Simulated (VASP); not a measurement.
# A VASP 6.6.1 single-point calculation on H3BrO

INCAR

```
ENCUT = 520
LREAL = .FALSE.
LWAVE = .FALSE.
NELM = 56
PREC = Accurate
ISMEAR = -1
ISIF = 2
ISYM = 1
SIGMA = 0.02
IBRION = -1
NSW = 0
BMIX = 3
EDIFF = 1E-7
NBANDS = 16
GGA = PE
LASPH = .TRUE.
LCHARG = .FALSE.
```

KPOINTS

```
KPOINTS created by Atomic Simulation Environment
0
Gamma
6 6 6
0 0 0
```

POSCAR

```
H  Br O
 1.0000000000000000
     3.2155408143912250   -2.5217953716666051    0.1448882263195886
     3.2155408143912250    2.5217953716666051    0.1448882263195886
    -1.4173373105040488   -0.0000000000000000    3.8354469856215534
 H   Br  O
   3   1   1
Cartesian
  1.5224058529770188 -0.0000000000000000  1.4453463491324989
  2.1124572873616474 -0.8275331183950732  2.7515656501275232
  2.1124572873616474  0.8275331183950732  2.7515656501275232
 -1.3610316525397355 -0.0000000000000000  3.7964721856111527
  2.2243410999585289 -0.0000000000000000  2.1767744585812467
```

The recommended PBE PAW datasets give the neutral cell 16 valence electrons.

Command

```
mpirun -np 1 vasp_std
```

**Question.** How does this run end, and what does it give?

**Answer.** It converged. Results: gap between bands v and c on the k mesh 4.41 eV; least direct gap on the k mesh 4.41 eV; pressure 2.4 GPa; largest force 0.45 eV/Å. Band v is the last that the valence electrons fill when counted band by band, and c is the next.

OSZICAR

```
N       E                     dE             d eps       ncg     rms          rms(c)
DAV:   1     0.643888312200E+02    0.64389E+02   -0.71222E+03  2176   0.855E+02
DAV:   2    -0.167401751808E+02   -0.81129E+02   -0.75306E+02  3088   0.182E+02
DAV:   3    -0.215832422589E+02   -0.48431E+01   -0.48274E+01  2624   0.438E+01
DAV:   4    -0.216147248432E+02   -0.31483E-01   -0.31480E-01  2896   0.422E+00
DAV:   5    -0.216149417569E+02   -0.21691E-03   -0.21691E-03  2712   0.328E-01    0.699E+00
DAV:   6    -0.208424764105E+02    0.77247E+00   -0.81463E-01  2336   0.747E+00    0.379E+00
DAV:   7    -0.206290934375E+02    0.21338E+00   -0.53815E-01  2768   0.572E+00    0.184E+00
DAV:   8    -0.206122855012E+02    0.16808E-01   -0.69723E-02  2640   0.200E+00    0.534E-01
DAV:   9    -0.206193739094E+02   -0.70884E-02   -0.69349E-03  2800   0.618E-01    0.413E-01
DAV:  10    -0.206344325404E+02   -0.15059E-01   -0.91921E-03  2208   0.679E-01    0.154E-01
DAV:  11    -0.206353646083E+02   -0.93207E-03   -0.31117E-04  3120   0.137E-01    0.961E-02
DAV:  12    -0.206368442687E+02   -0.14797E-02   -0.12737E-03  2208   0.248E-01    0.373E-02
DAV:  13    -0.206369628343E+02   -0.11857E-03   -0.11838E-04  2920   0.836E-02    0.225E-02
DAV:  14    -0.206369958053E+02   -0.32971E-04   -0.39270E-05  2288   0.465E-02    0.117E-02
DAV:  15    -0.206370085473E+02   -0.12742E-04   -0.85270E-06  2920   0.218E-02    0.563E-03
DAV:  16    -0.206370120506E+02   -0.35033E-05   -0.33860E-06  2336   0.152E-02    0.310E-03
DAV:  17    -0.206370126481E+02   -0.59753E-06   -0.95209E-07  2712   0.836E-03    0.113E-03
DAV:  18    -0.206370127028E+02   -0.54633E-07   -0.38689E-08  2320   0.193E-03
   1 F= -.20637013E+02 E0= -.20637013E+02  d E =-.183485E-12
```

On sound settings PBE gives a gap of 4.41 eV on its mesh and a pressure of 2.4 GPa for the intended cell.

The VASP run behind this (5 atoms in its input) took 66 s of wall time on one MPI rank of Intel Xeon Platinum 8488C. The host was shared, so the time is rough.
